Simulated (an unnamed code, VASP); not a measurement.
**Cross-check of Te3Pb16Se13 (PbSe0.8Te0.2, rock salt) between VASP and the unnamed code**

Wanted: the spread between two codes on one cell, functional and k mesh. The cell is invented: As first built, before any earlier steps moved the atoms or strained the cell (in the runner's words): 1x2x2 conventional cells of the PbSe type (32 atoms: 13 Se, 3 Te, 16 Pb); Se/Te share their sites, the best of 600 random draws by like-pair counts in two shells; start lattice by linear mixing of the end members' cells; atoms moved at random by 0.02 A. It may not be a known or stable phase. The structure shown is the end of the unnamed-code relaxation below.

Calculated with the unnamed code; plane waves, with VASP 6.6.1 beside it; PBE.

### Step 1. The starting structure

The cell holds 32 atoms: 13 Se, 3 Te and 16 Pb. Cell: a = 6.125 Å, b = 13.940 Å, c = 13.464 Å, α = 93.7°, β = 90.0°, γ = 90.0°. It derives from PbSe (PbSe type, space group 225), repeated 1×2×2. As first built, before any earlier steps moved the atoms or strained the cell (in the runner's words): 1x2x2 conventional cells of the PbSe type (32 atoms: 13 Se, 3 Te, 16 Pb); Se/Te share their sites, the best of 600 random draws by like-pair counts in two shells; start lattice by linear mixing of the end members' cells; atoms moved at random by 0.02 A.

### Step 2. The unnamed code: relaxation, PBE

The unnamed code runs on its default PAW (the set named soft_2) files.

This run makes the geometry at which the two programs are then compared.

The input, input.yaml:

```yaml
crystal:
  lattice:
    - [6.29665, 8.0e-05, 4.0e-05]
    - [0.00016, 12.56559, 0.00209]
    - [7.0e-05, 0.00209, 12.56404]
  atoms:
    - { symbol: Se, position: [0.50018, 0.99952, 0.00063] }
    - { symbol: Se, position: [0.50013, 0.24824, 0.24931] }
    - { symbol: Se, position: [0.00039, 0.99965, 0.25022] }
    - { symbol: Se, position: [0.00033, 0.24939, 0.00063] }
    - { symbol: Se, position: [0.50041, 0.99928, 0.49992] }
    - { symbol: Se, position: [0.00031, 0.99931, 0.75048] }
    - { symbol: Se, position: [0.0002, 0.24811, 0.49991] }
    - { symbol: Se, position: [0.50019, 0.50048, 0.99987] }
    - { symbol: Se, position: [0.50031, 0.75128, 0.24989] }
    - { symbol: Se, position: [0.00034, 0.75068, 0.00025] }
    - { symbol: Se, position: [0.50034, 0.7509, 0.75098] }
    - { symbol: Se, position: [0.00029, 0.50127, 0.75172] }
    - { symbol: Se, position: [9.0e-05, 0.7513, 0.50112] }
    - { symbol: Te, position: [0.50035, 0.25029, 0.74991] }
    - { symbol: Te, position: [0.00032, 0.49978, 0.25092] }
    - { symbol: Te, position: [0.50024, 0.49981, 0.50014] }
    - { symbol: Pb, position: [0.00056, 0.00012, 0.99867] }
    - { symbol: Pb, position: [0.0005, 0.24281, 0.25043] }
    - { symbol: Pb, position: [0.50038, 0.99908, 0.24865] }
    - { symbol: Pb, position: [0.50017, 0.24956, 0.00711] }
    - { symbol: Pb, position: [0.00045, 0.99991, 0.50183] }
    - { symbol: Pb, position: [0.00035, 0.24875, 0.74955] }
    - { symbol: Pb, position: [0.50043, 0.99324, 0.75093] }
    - { symbol: Pb, position: [0.50033, 0.24252, 0.4918] }
    - { symbol: Pb, position: [0.0004, 0.49908, 0.99378] }
    - { symbol: Pb, position: [0.00066, 0.75677, 0.251] }
    - { symbol: Pb, position: [0.5004, 0.50161, 0.24237] }
    - { symbol: Pb, position: [0.50044, 0.75113, 0.00162] }
    - { symbol: Pb, position: [0.00028, 0.49884, 0.50926] }
    - { symbol: Pb, position: [0.00058, 0.75055, 0.75011] }
    - { symbol: Pb, position: [0.50036, 0.50808, 0.75734] }
    - { symbol: Pb, position: [0.50114, 0.75652, 0.4985] }
kpoints:
  mp_grid: { grid: [3, 1, 1] }
hamiltonian:
  xc: pbe
scf:
  occupations: { method: methfessel_paxton, width: 0.15 }
output:
  forces: true
  stress: true
relax:
  f_tol: 0.02
  max_steps: 25
  cell: { stress_tol: 0.1 }
```

Command:

```bash
$ dft run input.yaml --threads 8 --pin off --max-ram 15360MiB --backend cpu --events-out ev --progress --plain --runs-dir out
```

Numbers of over 12 decimals in the logs are rounded to 6 here.

The program printed:

```text
The last accepted step is kept in <dir> (removed where the run ends without a failure and the disk answers)
Engine: dft, aarch64-unknown-linux-gnu
Pseudopotentials: kind: paw
Pseudopotential: Se, paw, valence charge 16, recommended cutoff 420 eV (normal), Se.paw
Pseudopotential: Te, paw, valence charge 16, recommended cutoff 420 eV (normal), Te.paw
Pseudopotential: Pb, paw, valence charge 14, recommended cutoff 420 eV (normal), Pb.paw
Functional definition: PBE
  parameter kappa = 0.804
  parameter beta = 0.066725
  exchange = pbe_x(kappa = kappa, mu = beta*pi^2/3)
  correlation = pbe_c(beta = beta)
Crystal: 32 atoms, lattice volume = 994.081 Å³
Basis set: ecut = 420 eV, 19545 PW (Γ), exchange–correlation on 90×180×180 points (8 copies of the dense FFT grid, shifted against one another)
Bands: 288, of which v1, the nominal top of the filled ones, is band 240 counted from 1 (239 counted from 0)
Symmetry: 1 space group operations
Space group: P1 (ITA 1), of the structure as read, at distance tolerance 1.0e-4 Å
k-points: 2 of 3 (time reversal used)
Non-local potential: Se, projectors of the file, l = 0: 2, l = 1: 2, l = 2: 3, l = 3: 1
Non-local potential: Te, projectors of the file, l = 0: 2, l = 1: 2, l = 2: 2, l = 3: 2
Non-local potential: Pb, projectors of the file, l = 0: 2, l = 1: 2, l = 2: 2, l = 3: 2
PAW form: soft (Blöchl's): semilocal exchange-correlation on the pseudo side does not see the compensation charge
PAW one-centre angular grid: Se, 590 points (default); XC on 64 Gauss nodes
PAW one-centre angular grid: Te, 590 points (default); XC on 64 Gauss nodes
PAW one-centre angular grid: Pb, 590 points (default); XC on 64 Gauss nodes
Initial density: superposition of atomic densities (neutral atoms: chi_scale 0, normalization atom), corrected by the library's trained network
Initial wavefunctions: pseudopotential atomic-orbital guess
Functional: x = pbe(κ = 0.804, μ = 0.219515), c = pbe(β = 0.066725)
SCF iter   1: F=—  HF=-282551.736925 eV  |F-HF|=—  |Δ(HF+E_count)|=         —  Δρ=4.11e-3  dr2=2.66e-1  ethr=1.77e-3  ⟨swp⟩=9.0  Hψ=2398  notcnv=0
preconditioner: auto → Resta (q_TF=auto, 2.417 Å⁻¹)  ε∞=3.2  [insulator: Δε(μ)=1.033 eV  Ē_g=14.161 eV  σ=0.150 eV  W_gap=1.00  n_scr=232 (ndim 8)  ℏωp=21.1 eV  f_vac=0.024  D(μ)=-0.00/eV (n_scr^D=0)  ε∞_Penn≈3.2]
SCF iter   2: F=—  HF=-282551.667037 eV  |F-HF|=—  |Δ(HF+E_count)|=   6.99e-2  S|Δr|=    0.00e0  Δρ=2.08e-3  dr2=4.83e-2  ethr=5.54e-5  ⟨swp⟩=2.5  Hψ=941  notcnv=0
SCF iter   3: F=—  HF=-282551.661814 eV  |F-HF|=—  |Δ(HF+E_count)|=   5.22e-3  S|Δr|=    0.00e0  Δρ=6.67e-4  dr2=5.49e-3  ethr=1.01e-5  ⟨swp⟩=2.0  Hψ=979  notcnv=0
SCF iter   4: F=—  HF=-282551.661073 eV  |F-HF|=—  |Δ(HF+E_count)|=   7.40e-4  S|Δr|=    0.00e0  Δρ=2.19e-4  dr2=5.02e-4  ethr=1.14e-6  ⟨swp⟩=2.0  Hψ=979  notcnv=0
SCF iter   5: F=—  HF=-282551.661205 eV  |F-HF|=—  |Δ(HF+E_count)|=   1.31e-4  S|Δr|=    0.00e0  Δρ=5.38e-5  dr2=5.88e-5  ethr=1.05e-7  ⟨swp⟩=2.0  Hψ=865  notcnv=0
SCF iter   6: F=—  HF=-282551.661888 eV  |F-HF|=—  |Δ(HF+E_count)|=   6.84e-4  S|Δr|=    0.00e0  Δρ=2.11e-5  dr2=9.25e-6  ethr=1.22e-8  ⟨swp⟩=2.0  Hψ=975  notcnv=0
SCF iter   7: F=—  HF=-282551.661890 eV  |F-HF|=—  |Δ(HF+E_count)|=   1.77e-6  S|Δr|=    0.00e0  Δρ=9.02e-6  dr2=1.67e-6  ethr=1.93e-9  ⟨swp⟩=2.0  Hψ=979  notcnv=0
SCF iter   8: F=—  HF=-282551.661891 eV  |F-HF|=—  |Δ(HF+E_count)|=   6.00e-7  S|Δr|=    0.00e0  Δρ=3.46e-6  dr2=1.97e-7  ethr=3.47e-10  ⟨swp⟩=2.0  Hψ=919  notcnv=0
SCF iter   9: F=-282551.661891 eV  HF=-282551.661891 eV  |F-HF|=6.98e-9  |Δ(HF+E_count)|=   1.29e-7  S|Δr|=    0.00e0  Δρ=1.20e-6  dr2=2.79e-8  ethr=2.08e-11  ⟨swp⟩=4.0  Hψ=2011  notcnv=0
SCF 1 converged in 9 iterations: F = -282551.661891 eV  dr2 = 2.79e-8
  greatest PAW one-centre occupation: 1.000 electrons in one spin orbital (limit 2), on the Se atom at site 11 (counted from 0), in its partial waves of l = 2
relax step   1: F+E_penalty+E_count = -282551.66189081 eV  Δ(F+E_penalty+E_count) = +0.000e0 eV  max|allowed force component| = 9.844e-2 eV/Å  Δτ_max = 0.0000 Å  P = +1.397 GPa  Ω = 994.081 Å³  (9 SCF iters, dr2 threshold 1.00e-7 eV, accepted)
Crystal: 32 atoms, lattice volume = 1043.737 Å³
Basis set: ecut = 420 eV, 20293 PW (Γ), exchange–correlation on 90×180×180 points (8 copies of the dense FFT grid, shifted against one another)
Initial density: handed on by an earlier stage of this run
Initial wavefunctions: those handed on with the density
iter 1 solved again at ethr=4.62e-5 eV; its pass at ethr=3.10e-3 eV (dr2=2.22e-1 eV) is discarded
SCF iter   1: F=—  HF=-282552.811420 eV  |F-HF|=—  |Δ(HF+E_count)|=         —  Δρ=3.18e-3  dr2=2.24e-1  ethr=4.62e-5  ⟨swp⟩=2.0  Hψ=3761  notcnv=0
[...]
SCF iter   2: F=—  HF=-282554.276836 eV  |F-HF|=—  |Δ(HF+E_count)|=   9.58e-2  S|Δr|=    0.00e0  Δρ=4.05e-4  dr2=5.56e-5  ethr=4.62e-8  ⟨swp⟩=3.0  Hψ=769  notcnv=0
SCF iter   3: F=—  HF=-282554.310788 eV  |F-HF|=—  |Δ(HF+E_count)|=   3.40e-2  S|Δr|=    0.00e0  Δρ=1.02e-4  dr2=6.68e-6  ethr=1.16e-8  ⟨swp⟩=2.0  Hψ=736  notcnv=0
SCF iter   4: F=—  HF=-282554.313326 eV  |F-HF|=—  |Δ(HF+E_count)|=   2.54e-3  S|Δr|=    0.00e0  Δρ=1.04e-5  dr2=1.40e-6  ethr=1.39e-9  ⟨swp⟩=2.0  Hψ=1056  notcnv=0
[...]
SCF converged after 9 iterations
Stability not checked: this state was not tested for a lower state beside it, because cold or Methfessel-Paxton smearing, or corrected tetrahedra, fill the levels in a way that the test cannot read (fill_not_monotonic; see scf.lower_state_search)
Free energy (F): -282554.313344 eV
Harris-Foulkes:  -282554.313344 eV  (|F-HF|=0.00e0)
Internal energy: -282554.313344 eV  (E = F + TS)
E sigma→0 (E₀):  -282554.313344 eV
Entropy (-TS):   0.000001 eV (0.000 meV/atom)
Fermi energy:    6.843268 eV
Step filling:    the computed levels leave a gap of 1.1587 eV = 7.7 smearing widths at the electron count; against every level under it full and every level over it empty, smearing changes F+E_penalty+E_count by +1.76e-5 meV and its σ→0 estimate by -1.18e-4 meV
--- Per-component energies (eV) ---
  E_band       = -7554.010726
  E_kinetic    = 6666.027644
  E_local      = -63712.960347  (includes V_loc(G=0)·N_el)
  E_nonlocal   = -3078.513618
  E_hartree    = 29935.838248
  E_xc         = -5257.546247
  E_vxc        = -3700.673954  (∫ρ·V_xc dr)
  E_paw        = -205293.891918  (= ΣΔE_a)
  E_vpaw       = -3599.558828  (= ΣTr[D̂ρ^β])
  E_aug_tail   = -0.007372  (compensation charges beyond the density's cutoff)
  E_ewald      = -41813.259734
  E_smearing   = 0.000001  (= −TS)
  E_closure    = -0.000000  (closes the sum)
  Σ components = -282554.313344   (vs F -282554.313344, Δ=0.00e0)
--- Forces (eV/Å), atoms counted from 1 ---
  atom   1  Se     0.00053147     0.00193587    -0.00568878
  atom   2  Se    -0.00045747    -0.00956082     0.00717192
  atom   3  Se     0.00091267    -0.00030685     0.00042864
  atom   4  Se     0.00264023    -0.01015844     0.01228342
  atom   5  Se     0.00070674    -0.01172955    -0.00520076
  atom   6  Se    -0.00169578     0.00799901     0.01102617
  atom   7  Se    -0.00088235     0.01039445    -0.00106618
  atom   8  Se     0.00232203     0.00028318     0.00229093
  atom   9  Se     0.00128615     0.00564090     0.01494334
  atom  10  Se    -0.00013511     0.00036438    -0.00303317
  atom  11  Se     0.00109395    -0.00121477    -0.00238868
  atom  12  Se    -0.00095239     0.00629475    -0.00987336
  atom  13  Se    -0.00126368    -0.00677816     0.00026061
  atom  14  Te    -0.00047933    -0.00058456     0.00121339
  atom  15  Te    -0.00203092     0.00633411     0.00867903
  atom  16  Te     0.00067454     0.00247056    -0.01103922
  atom  17  Pb    -0.00055214     0.00379148    -0.00856492
  atom  18  Pb     0.00076085     0.00507290    -0.00416986
  atom  19  Pb    -0.00043776     0.00243858     0.00063669
  atom  20  Pb    -0.00344827     0.00577347    -0.00588835
  atom  21  Pb    -0.00055506     0.00241863     0.00246324
  atom  22  Pb    -0.00039472    -0.00346565    -0.00093129
  atom  23  Pb     0.00165271     0.00467878     0.00455574
  atom  24  Pb     0.00164834     0.00317724    -0.00432132
  atom  25  Pb     0.00073691     0.00040054    -0.01409218
  atom  26  Pb    -0.00156621     0.00010150     0.00850993
  atom  27  Pb    -0.00097716    -0.00006932     0.00391888
  atom  28  Pb    -0.00035184    -0.00738715    -0.00644074
  atom  29  Pb     0.00091503    -0.01189198     0.00957746
  atom  30  Pb     0.00019792    -0.00290529     0.00033840
  atom  31  Pb    -0.00104087    -0.01218560     0.00868924
  atom  32  Pb     0.00114156     0.00866240    -0.01428502
  max |Σ_I F_I| component: 5.43e-6 eV/Å
--- Stress (GPa, compression-positive) ---
        0.015561       0.000505      -0.001421
        0.000505       0.065400      -0.038921
       -0.001421      -0.038921       0.045015
  P = ⅓ Tr σ = 0.0420 GPa (0.420 kbar)
--- Relaxed structure (18 steps of the walk, 17 accepted, 1 SCFs on fresh bases) ---
  F+E_penalty+E_count = -282554.31334396 eV   max|allowed force component| = 1.494e-2 eV/Å   (the final SCF, on the basis selected at the relaxed cell)
  cell:  # Å, volume = 1147.2088 Å³
    - [6.124545, 0.000256078, -7.065075985972954e-5]
    - [0.000492398, 13.933414, -0.439531]
    - [-0.000152708, -0.439398, 13.457324]
  atoms:
    - { symbol: Se, position: [0.500350, 0.997743, 0.012128] }
    - { symbol: Se, position: [0.500133, 0.194588, 0.286480] }
    - { symbol: Se, position: [0.000157662, 0.978765, 0.273644] }
    - { symbol: Se, position: [3.4963236683854404e-5, 0.223130, 0.063677] }
    - { symbol: Se, position: [0.500328, 1.014168, 0.526273] }
    - { symbol: Se, position: [0.000742266, 1.005627, 0.759587] }
    - { symbol: Se, position: [0.000455763, 0.250387, 0.530056] }
    - { symbol: Se, position: [0.500011, 0.448430, 1.023188] }
    - { symbol: Se, position: [0.500047, 0.753028, 0.232795] }
    - { symbol: Se, position: [0.000499706, 0.787615, -0.00327294] }
    - { symbol: Se, position: [0.500204, 0.773627, 0.755450] }
    - { symbol: Se, position: [0.000447937, 0.551379, 0.706753] }
    - { symbol: Se, position: [0.000876412, 0.785241, 0.495305] }
    - { symbol: Te, position: [0.500786, 0.237867, 0.801656] }
    - { symbol: Te, position: [0.000494856, 0.519152, 0.245003] }
    - { symbol: Te, position: [0.500123, 0.545348, 0.484718] }
    - { symbol: Pb, position: [0.000504646, -0.00094197, 0.979115] }
    - { symbol: Pb, position: [6.790486544698936e-5, 0.189208, 0.275105] }
    - { symbol: Pb, position: [0.500245, 0.986924, 0.230461] }
    - { symbol: Pb, position: [0.500508, 0.240334, 0.033005] }
    - { symbol: Pb, position: [0.000461482, 0.991648, 0.496232] }
    - { symbol: Pb, position: [0.000707551, 0.213964, 0.741232] }
    - { symbol: Pb, position: [0.500513, 1.013178, 0.743344] }
    - { symbol: Pb, position: [0.500185, 0.215523, 0.499183] }
    - { symbol: Pb, position: [0.000212337, 0.428568, 1.033105] }
    - { symbol: Pb, position: [0.000385472, 0.759277, 0.206361] }
    - { symbol: Pb, position: [0.500487, 0.538776, 0.223786] }
    - { symbol: Pb, position: [0.500407, 0.790865, -0.024844] }
    - { symbol: Pb, position: [0.000215375, 0.468394, 0.505578] }
    - { symbol: Pb, position: [0.000531819, 0.763490, 0.709062] }
    - { symbol: Pb, position: [0.500589, 0.567864, 0.713469] }
    - { symbol: Pb, position: [0.500138, 0.764695, 0.451216] }
```

Wall time 6.9 min (8 threads of Arm Neoverse N1, shared host); peak memory 2.9 GiB.

(Continued in part 2 of 2.)

[Lines on the potential files, build, host, timing and source positions are cut from VASP's logs without a mark.]

[Logs are printed without paths, hosts, clocks, repeated set-up lines and the standing remarks that a program may print on its own settings, such as how far it seeks lower states.]

[Hosts, paths, dates, database ids (printed as entryN), source tags and the programs' standing remarks are cut or masked in the printed files.]

[VASP runs that did not converge can be left out without a line of their own.]
